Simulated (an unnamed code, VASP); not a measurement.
# Two plane-wave programs on MoN2

INCAR

```
PREC     = Accurate       # precision mode
ENCUT    = 520            # plane-wave cutoff, eV
EDIFF    = 1E-7           # SCF threshold, eV
ISMEAR   = -1             # smearing method
SIGMA    = 0.05           # smearing width, eV
LREAL    = F              # projectors in reciprocal space
LASPH    = T              # aspherical terms in the spheres
NELM     = 60             # most SCF steps
ALGO     = Normal         # electronic algorithm
ISIF     = 2              # what is computed and relaxed
LWAVE    = F              # write WAVECAR
LCHARG   = F              # write CHGCAR
GGA      = PS             # functional
NBANDS   = 33             # bands
KPAR     = 2
```

KPOINTS

```
Automatic mesh
0
Gamma
  6 6 10
```

Contents of POSCAR:

```
MoN2
1.0
    4.3480530000      0.0000000000      0.0000000000
    0.0000000000      4.3480530000      0.0000000000
    0.0000000000      0.0000000000      2.7674600000
Mo N
2 4
Direct
    0.0054570000      0.0144110000     -0.0105480000
    0.5038170000      0.5032590000     -0.0019910000
    0.6157790000      0.8857110000      0.4952830000
    0.3834860000      0.1159040000      0.4976280000
    0.1069550000      0.6130240000      0.5085940000
    0.8778680000      0.3894000000      0.4879290000
```

File input.yaml:

```yaml
crystal:
  lattice:
    - [4.348053, 0.0, 0.0]
    - [0.0, 4.348053, 0.0]
    - [0.0, 0.0, 2.76746]
  atoms:
    - { symbol: Mo, position: [0.005457, 0.014411, -0.010548] }
    - { symbol: Mo, position: [0.503817, 0.503259, -0.001991] }
    - { symbol: "N", position: [0.615779, 0.885711, 0.495283] }
    - { symbol: "N", position: [0.383486, 0.115904, 0.497628] }
    - { symbol: "N", position: [0.106955, 0.613024, 0.508594] }
    - { symbol: "N", position: [0.877868, 0.3894, 0.487929] }
hamiltonian:
  xc: pbesol
  pseudopotentials: { kind: paw }
kpoints:
  mp_grid: { grid: [6, 6, 10] }
scf:
  occupations: { method: fermi_dirac, width: 0.05 }
output:
  forces: true
  stress: true
  eigenvalues: true
```

Change from the starting cell: atoms moved at random, drawn with an rms of 0.05 Å.

Alike in both runs: task single point; functional PBEsol; k mesh 6 × 6 × 10; occupations fermi-dirac, width 0.05 eV; no spin polarisation.

|  | VASP | unnamed code |
| --- | --- | --- |
| version | VASP 6.6.1 | unnamed code |
| potentials or method | VASP PAW PBE potentials, release 64 (Mo_sv, N) | unnamed-code PAW |
| plane-wave cutoff (eV) | 520 | 420 |
| valence electrons in the cell | 48 | 48 |

```csv
,VASP,unnamed code,unnamed code less VASP
gap on the k mesh at the Fermi level (eV),none,none,-
pressure (GPa),-14.3,-14.9,-0.59
largest component of the traceless stress (GPa),0.36,0.43,+0.069
rms of the force components (eV/Å),0.625,0.651,+0.0254
```

Atom by atom the forces differ by 0.051 eV/Å (rms over components). A gap of «none» marks a metal or a gap that the smearing closes. With one functional, cell and mesh, what is left measures potentials, basis and numerics.

Caveats: the PAW data sets were made with another functional, which shifts forces and pressure a little (VASP); the pressure holds a Pulay correction of +0.7 GPa for the finite cutoff (unnamed code); the PAW data sets come from PBE, with cores solved anew for the run's functional, which leaves a small shift of forces and pressure (unnamed code).

Run times:

|  | VASP | unnamed code |
| --- | --- | --- |
| wall time | not given | 14 s |
| run on | 2 cores (one MPI rank each) | 1 thread |
| processor | Intel Xeon Platinum 8488C (Sapphire Rapids) | Intel Xeon at 2.3 GHz |
| launch command | `mpirun -np 2 vasp_std > vasp.out` | `dft run input.yaml --threads 1 --pin off --max-ram 3584MiB --backend cpu --events-out ev --progress --plain --runs-dir out` |

Each run was timed once on a host shared with other jobs, which can slow it. A run may also have computed things that aren't shown. The unnamed code was a development build.
